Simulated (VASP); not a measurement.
# Settings for KI: energy along a vibration (SMASS = -2)

KI, Pm-3m (no. 221), atoms displaced along the mode, 2 atoms in the cell. PBEsol, energy along a line of displacements; PAW potentials I, K_sv (PBE set). VASP 6.6.1.

Wanted: harmonic frequency within 1 %.

Space group without the displacement: Pm-3m (no. 221); Mode: optical mode at Gamma along [111].

POSCAR of the starting run:
```
KI
1.0
    4.2911966600      0.0000000000      0.0000000000
    0.0000000000      4.2911966600      0.0000000000
    0.0000000000      0.0000000000      4.2911966600
I K
1 1
Direct
    0.4974649094      0.4974649094      0.4974649094
    0.0082283456      0.0082283456      0.0082283456

    0.0027196431   0.0027196431   0.0027196431
   -0.0088273623  -0.0088273623  -0.0088273623
```

The series start from k mesh: 4 × 4 × 4; Cutoff (eV): 340; Step along the mode (Å): 0.02; Electronic threshold (eV): 1e-7. Each series keeps the choices made before it, and each single choice may use up half of a tolerance.

## k mesh

| k mesh | Harmonic frequency (THz) | Time (s) |
|---|---|---|
| 2 × 2 × 2 | 1.399 | 27 |
| 3 × 3 × 3 | 1.899 | 39 |
| 4 × 4 × 4 | 1.945 | 59 |
| 5 × 5 × 5 | 1.958 | 94 |
| 6 × 6 × 6 (reference) | 1.961 | 143 |

## Cutoff (eV)

| Cutoff (eV) | Harmonic frequency (THz) | Time (s) |
|---|---|---|
| 190 | 2.062 | 38 |
| 230 | 1.996 | 47 |
| 260 | 1.983 | 40 |
| 300 | 1.978 | 42 |
| 340 | 1.958 | 94 |
| 390 (reference) | 1.958 | 84 |

## Step along the mode (Å)

| Step along the mode (Å) | Harmonic frequency (THz) | Time (s) |
|---|---|---|
| 0.08 | 1.94 | 89 |
| 0.04 | 1.947 | 87 |
| 0.02 | 1.958 | 94 |
| 0.01 (reference) | 1.969 | 72 |

## Electronic threshold (eV)

| Electronic threshold (eV) | Harmonic frequency (THz) | Time (s) |
|---|---|---|
| 0.001 | 1.851 | 42 |
| 0.0001 | 1.969 | 53 |
| 1e-5 | 1.969 | 64 |
| 1e-6 | 1.969 | 74 |
| 1e-7 | 1.969 | 72 |
| 1e-8 (reference) | 1.969 | 104 |

## Question

The rows run from the loosest to the tightest. For each series: choose the loosest value from which every tighter one stays within half of the tolerance.

## Answer

- k mesh: 5 × 5 × 5
- Cutoff (eV): 340
- Step along the mode (Å): 0.01, the tightest run, since the next looser one is off by more than half of the tolerance (convergence isn't shown beyond it)
- Electronic threshold (eV): 0.0001

## All choices together

| Input | Harmonic frequency (THz) | Time (s) |
|---|---|---|
| defaults on a coarse mesh (naive) | 1.935 | 6.6 |
| chosen settings | 1.969 | 53 |
| reference settings throughout | 1.972 | 176 |

The chosen settings stay within the tolerance of the reference run, but the reference itself isn't shown to be converged in: Step along the mode (Å).

## The input

INCAR:
```
SYSTEM = KI
GGA = PS ; PREC = Accurate
ENCUT = 340 ; EDIFF = 1E-4
ALGO = Normal ; LREAL = .False.
LASPH = .True. ; ISMEAR = 0
SIGMA = 0.03 ; ISYM = 0
LWAVE = .False. ; LCHARG = .False.
IBRION = 0 ; SMASS = -2
POTIM = 1 ; NSW = 9
NELMIN = 4 ; IWAVPR = 11
KPAR = 2
```

KPOINTS:
```
Automatic mesh
0
Gamma
  5 5 5
  0 0 0
```

POSCAR:
```
KI
1.0
    4.2911966600      0.0000000000      0.0000000000
    0.0000000000      4.2911966600      0.0000000000
    0.0000000000      0.0000000000      4.2911966600
I K
1 1
Direct
    0.4987324547      0.4987324547      0.4987324547
    0.0041141728      0.0041141728      0.0041141728

    0.0013598215   0.0013598215   0.0013598215
   -0.0044136812  -0.0044136812  -0.0044136812
```

Commands:
```
cat potpaw_PBE.64/I/POTCAR potpaw_PBE.64/K_sv/POTCAR > POTCAR
mpirun -np 2 vasp_std > vasp.out
```

The chosen input took VASP 6.6.1 53 s on 2 cores (Intel Xeon Platinum 8375C @ 2.90GHz (Ice Lake)), a shared host.
